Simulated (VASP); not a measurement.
# CdS (Hawleyite) (F-43m) in VASP: single point with PBE

Aim: the single point of CdS (Hawleyite) with PBE.

Program: VASP 6.6.1. These are calculated values, not measurements. Logs are shortened: lines on timing, memory, paths and dates and some standing lists are left out, and cuts for length are marked.

## 1. Starting point

It takes space group F-43m (No. 216, cubic). The conventional cell has a = 5.833 Å, b = 5.833 Å, c = 5.833 Å, α = 90.00°, β = 90.00°, γ = 90.00°. Cd (site symmetry -43m) has 4 S at 2.53 Å as nearest neighbours. Around S (site symmetry -43m) lie 4 Cd at 2.53 Å.

## 2. Single point, PBE

INCAR reads:

```
SYSTEM = CdS
PREC     = Accurate       ! precision mode
ENCUT    = 520            ! plane-wave cutoff, eV
EDIFF    = 1E-7           ! SCF threshold, eV
ISMEAR   = 0              ! smearing method
SIGMA    = 0.01           ! smearing width, eV
LREAL    = .False.        ! projectors in reciprocal space
LASPH    = .True.         ! aspherical terms in the spheres
NELM     = 60             ! most SCF steps
ALGO     = Normal         ! electronic algorithm
ISIF     = 2              ! what is computed and relaxed
LWAVE    = .False.        ! write WAVECAR
LCHARG   = .False.        ! write CHGCAR
GGA      = PE             ! functional
NBANDS   = 16             ! bands
LUSENCCL = .False.
```

KPOINTS reads:

```
regular mesh
0
Gamma
  4 4 4
  0 0 0
```

POSCAR reads:

```
CdS
1.0
    0.0000000000      2.9165000000      2.9165000000
    2.9165000000      0.0000000000      2.9165000000
    2.9165000000      2.9165000000      0.0000000000
Cd S
1 1
Direct
    0.0000000000      0.0000000000      0.0000000000
    0.2500000000      0.2500000000      0.2500000000
```

Potentials or basis: VASP PAW PBE potentials, release 64 (Cd, S).

On the command line:

```
$ cat potpaw_PBE.64/Cd/POTCAR potpaw_PBE.64/S/POTCAR > POTCAR
$ mpirun -np 1 vasp_std > vasp.out
```

OUTCAR:

```text
SYSTEM = CdS
   PREC = Accurate
   ENCUT = 520
   EDIFF = 1E-7
   ISMEAR = 0
   LREAL = .False.
   LASPH = .True.
   NELM = 60
   ISIF = 2
   GGA = PE

 ion  position               nearest neighbor table
   1  0.000  0.000  0.000-   2 2.53   2 2.53   2 2.53   2 2.53
   2  0.250  0.250  0.250-   1 2.53   1 2.53   1 2.53   1 2.53

  LATTYP: Found a face centered cubic cell.
 ALAT       =     5.8330000000

  Lattice vectors:

 A1 = (   0.0000000000,   2.9165000000,   2.9165000000)
 A2 = (   2.9165000000,   0.0000000000,   2.9165000000)
 A3 = (   2.9165000000,   2.9165000000,   0.0000000000)

Analysis of symmetry for initial positions (statically):
=====================================================================
 Subroutine PRICEL returns:
 Original cell was already a primitive cell.

 Routine SETGRP: Setting up the symmetry group for a
 face centered cubic supercell.

 Subroutine GETGRP returns: Found 24 space group operations
 (whereof 24 operations were pure point group operations)
 out of a pool of 48 trial point group operations.

The static configuration has the point symmetry T_d .

Analysis of symmetry for dynamics (positions and initial velocities):
=====================================================================
 Subroutine PRICEL returns:
 Original cell was already a primitive cell.

 Routine SETGRP: Setting up the symmetry group for a
 face centered cubic supercell.

 Subroutine GETGRP returns: Found 24 space group operations
 (whereof 24 operations were pure point group operations)
 out of a pool of 48 trial point group operations.

The dynamic configuration has the point symmetry T_d .

 Subroutine INISYM returns: Found 24 space group operations
 (whereof 24 operations are pure point group operations),
 and found     1 'primitive' translations

----------------------------------------------------------------------------------------

                                     Primitive cell

  volume of cell :      49.6153

  direct lattice vectors                    reciprocal lattice vectors
     0.000000000  2.916500000  2.916500000    -0.171438368  0.171438368  0.171438368
     2.916500000  0.000000000  2.916500000     0.171438368 -0.171438368  0.171438368
     2.916500000  2.916500000  0.000000000     0.171438368  0.171438368 -0.171438368

  length of vectors
     4.124553855  4.124553855  4.124553855     0.296939964  0.296939964  0.296939964

  position of ions in fractional coordinates (direct lattice)
     0.000000000  0.000000000  0.000000000
     0.250000000  0.250000000  0.250000000

  ion indices of the primitive-cell ions
   primitive index   ion index
                 1           1
                 2           2

----------------------------------------------------------------------------------------

 KPOINTS: regular mesh

Automatic generation of k-mesh.
 Grid dimensions read from file:
 generate k-points for:    4    4    4

 Generating k-lattice:

  Cartesian coordinates                     Fractional coordinates (reciprocal lattice)
    -0.042859592  0.042859592  0.042859592     0.250000000  0.000000000  0.000000000
     0.042859592 -0.042859592  0.042859592     0.000000000  0.250000000  0.000000000
     0.042859592  0.042859592 -0.042859592     0.000000000  0.000000000  0.250000000

  Length of vectors
     0.074234991  0.074234991  0.074234991

  Shift w.r.t. Gamma in fractional coordinates (k-lattice)
     0.000000000  0.000000000  0.000000000

 Subroutine IBZKPT returns following result:
 ===========================================

 Found      8 irreducible k-points:

 Following reciprocal coordinates:
            Coordinates               Weight
  0.000000  0.000000  0.000000      1.000000
  0.250000  0.000000  0.000000      8.000000
  0.500000  0.000000  0.000000      4.000000
  0.250000  0.250000  0.000000      6.000000
  0.500000  0.250000  0.000000     24.000000
 -0.250000  0.250000  0.000000     12.000000
  0.500000  0.500000  0.000000      3.000000
 -0.250000  0.500000  0.250000      6.000000
   k-points           NKPTS =      8   k-points in BZ     NKDIM =      8   number of bands    NBANDS=     16
   number of dos      NEDOS =    301   number of ions     NIONS =      2
   total plane-waves  NPLWV =  32768
   dimension x,y,z NGX =    32 NGY =   32 NGZ =   32
   dimension x,y,z NGXF=    64 NGYF=   64 NGZF=   64
   ions per type =               1   1
   NGX,Y,Z   is equivalent  to a cutoff of  12.90, 12.90, 12.90 a.u.
   NGXF,Y,Z  is equivalent  to a cutoff of  25.80, 25.80, 25.80 a.u.
 SYSTEM =  CdS
   PREC   = accura    normal or accurate (medium, high low for compatibility)
   ISTART =      0    job   : 0-new  1-cont  2-samecut
   ICHARG =      2    charge: 1-file 2-atom 10-const
   ISPIN  =      1    spin polarized calculation?
   LNONCOLLINEAR =      F non collinear calculations
   LSORBIT =      F    spin-orbit coupling
   LASPH  =      T    aspherical Exc in radial PAW
   ENCUT  =  520.0 eV  38.22 Ry    6.18 a.u.   7.67  7.67  7.67*2*pi/ulx,y,z
   NELM   =     60;   NELMIN=  2; NELMDL= -5     # of ELM steps
   EDIFF  = 0.1E-06   stopping-criterion for ELM
   LREAL  =      F    real-space projection
   EDIFFG = 0.1E-05   stopping-criterion for IOM
   NSW    =      0    number of steps for IOM
   IBRION =     -1    ionic relax: 0-MD 1-quasi-New 2-CG
   NFREE  =      0    steps in history (QN), initial steepest desc. (CG)
   ISIF   =      2    stress and relaxation
   ISYM   =      2    0-nonsym 1-usesym 2-fastsym
   POTIM  = 0.5000    time-step for ionic-motion
   TEBEG  =    0.0;   TEEND  =   0.0 temperature during run
   PSTRESS=    0.0 pullay stress
   NELECT =      18.0000    total number of electrons
   NUPDOWN=      -1.0000    fix difference up-down
   EMIN   =  10.00;   EMAX   =-10.00  energy-range for DOS
   EFERMI =   0.00;   METHOD = LEGACY
   ISMEAR =     0;   SIGMA  =   0.01  broadening in eV -4-tet -1-fermi 0-gaus
   EFERMI_NEDOS =   21; number of points for ismear=-14 and -15
   IALGO  =     38    algorithm
   IMIX   =      4    mixing-type and parameters
     AMIX     =   0.40;   BMIX     =  1.00
     AMIX_MAG =   1.60;   BMIX_MAG =  1.00
  volume/ion in A,a.u.               =      24.81       167.41
  Fermi-wavevector in a.u.,A,eV,Ry     =   1.167599  2.206442 18.548649  1.363287
  Thomas-Fermi vector in A             =   2.304097
   LORBIT       =      0    0 simple, 1 ext, 2 COOP (PROOUT), +10 PAW based schemes
   GGA     = PE    functional components
   LHFCALC =     F    Hartree Fock is set to
   AEXX    =    0.0000 exact exchange contribution
   IVDW    =     0    specifies the selected vdW correction
   LEPSILON=     F    determine dielectric tensor
   LRPA    =     F    only Hartree local field effects (RPA)
 non-spin polarized calculation
 Gauss-broadening in eV      SIGMA  =   0.01
  energy-cutoff  :      520.00
  volume of cell :       49.62
 maximum number of plane-waves:      1363
 NGX is ok and might be reduce to    32
   NGX = 15   NGY = 15   NGZ = 15

 number of electron      18.0000004 magnetization

 Free energy of the ion-electron system (eV)
  ---------------------------------------------------
  ext. energy  EPLUGINS =         0.00000000
  ---------------------------------------------------
  free energy    TOTEN  =        -6.08790844 eV

  energy without entropy =       -6.08790844  energy(sigma->0) =       -6.08790844

 E-fermi :   1.4363     XC(G=0):  -9.1404

 val. band max:        1.3373428992   @ k =   0.0000   0.0000   0.0000
 cond. band min:       2.4758870862   @ k =   0.0000   0.0000   0.0000
 fundamental gap:      1.1385441870
 Fermi energy:         1.4363322443

 k-point     1 :       0.0000    0.0000    0.0000
  band No.  band energies     occupation
      1     -11.0301      2.00000
      2      -6.4119      2.00000
      3      -6.4119      2.00000
      4      -6.4119      2.00000
      5      -5.9346      2.00000
      6      -5.9346      2.00000
[... 8 lines left out ...]
     15      12.8063      0.00000
     16      12.8063      0.00000

 k-point     2 :       0.2500    0.0000    0.0000
  band No.  band energies     occupation
      1     -10.8167      2.00000
      2      -6.3408      2.00000
      3      -6.3408      2.00000
      4      -6.1652      2.00000
      5      -5.9302      2.00000
      6      -5.9302      2.00000
[... 8 lines left out ...]
     15      11.9723      0.00000
     16      12.6610      0.00000

 k-point     3 :       0.5000    0.0000    0.0000
  band No.  band energies     occupation
      1     -10.6038      2.00000
      2      -6.2920      2.00000
      3      -6.2920      2.00000
      4      -5.8966      2.00000
      5      -5.8966      2.00000
      6      -5.5522      2.00000
[... 8 lines left out ...]
     15      13.8780      0.00000
     16      13.8780      0.00000

 k-point     4 :       0.2500    0.2500    0.0000
  band No.  band energies     occupation
      1     -10.7476      2.00000
      2      -6.2528      2.00000
      3      -6.2528      2.00000
      4      -6.2394      2.00000
      5      -5.9505      2.00000
      6      -5.8912      2.00000
[... 8 lines left out ...]
     15      13.1836      0.00000
     16      16.0365      0.00000

 k-point     5 :       0.5000    0.2500    0.0000
  band No.  band energies     occupation
      1     -10.5395      2.00000
      2      -6.2385      2.00000
      3      -6.1750      2.00000
      4      -6.0243      2.00000
      5      -5.8818      2.00000
      6      -5.5188      2.00000
[... 8 lines left out ...]
     15      13.9947      0.00000
     16      14.9523      0.00000

 k-point     6 :      -0.2500    0.2500    0.0000
  band No.  band energies     occupation
      1     -10.6075      2.00000
      2      -6.2603      2.00000
      3      -6.2468      2.00000
      4      -5.9590      2.00000
      5      -5.9459      2.00000
      6      -5.6809      2.00000
[... 8 lines left out ...]
     15      13.6674      0.00000
     16      14.6975      0.00000

 k-point     7 :       0.5000    0.5000    0.0000
  band No.  band energies     occupation
      1     -10.4723      2.00000
      2      -6.1996      2.00000
      3      -6.0636      2.00000
      4      -6.0636      2.00000
      5      -5.8474      2.00000
      6      -5.4869      2.00000
[... 8 lines left out ...]
     15      13.6933      0.00000
     16      14.8290      0.00000

 k-point     8 :      -0.2500    0.5000    0.2500
  band No.  band energies     occupation
      1     -10.4741      2.00000
      2      -6.1806      2.00000
      3      -6.1604      2.00000
      4      -5.9735      2.00000
      5      -5.9269      2.00000
      6      -5.3011      2.00000
[... 8 lines left out ...]
     15      14.5496      0.00000
     16      14.6537      0.00000

------------------------ aborting loop because EDIFF is reached ----------------------------------------

  FORCE on cell =-STRESS in cart. coord.  units (eV):
  Direction    XX          YY          ZZ          XY          YZ          ZX
  --------------------------------------------------------------------------------------
  -------------------------------------------------------------------------------------
  Total        1.0433807      1.0433807      1.0433807      0.0000000      0.0000000      0.0000000
  in kB       33.6928250     33.6928250     33.6928250      0.0000000      0.0000000      0.0000000
  external PRESSURE =      33.6928250 kB  Pullay stress =       0.0000000 kB

 VOLUME and BASIS-vectors are now :
 -----------------------------------------------------------------------------
  energy-cutoff  :      520.00
  volume of cell :       49.62
      direct lattice vectors                 reciprocal lattice vectors
     0.000000000  2.916500000  2.916500000    -0.171438368  0.171438368  0.171438368
     2.916500000  0.000000000  2.916500000     0.171438368 -0.171438368  0.171438368
     2.916500000  2.916500000  0.000000000     0.171438368  0.171438368 -0.171438368

 POSITION                                       TOTAL-FORCE (eV/Angst)
 -----------------------------------------------------------------------------------
      0.00000      0.00000      0.00000        -0.000000      0.000000     -0.000000
      1.45825      1.45825      1.45825         0.000000     -0.000000      0.000000
 -----------------------------------------------------------------------------------
    total drift:                               -0.000000     -0.000000     -0.000000

  FREE ENERGIE OF THE ION-ELECTRON SYSTEM (eV)
  ---------------------------------------------------
  free  energy   TOTEN  =        -6.0879084417 eV

  energy  without entropy=       -6.0879084417  energy(sigma->0) =       -6.08790844
```

Run time: 16 s. Hardware: 1 × NVIDIA H100 80GB with 1 thread of Intel Xeon Platinum 8481C at 2.70GHz (Sapphire Rapids), shared host; peak memory 1.2 GiB.

What came out:

```
Free energy            : -6.0879 eV
Pressure               : 3.4 GPa
Band gap on the k mesh : 1.14 eV, direct
```

Caveat: the k mesh is coarse (spacing up to 0.47 Å⁻¹), so the values aren't converged.
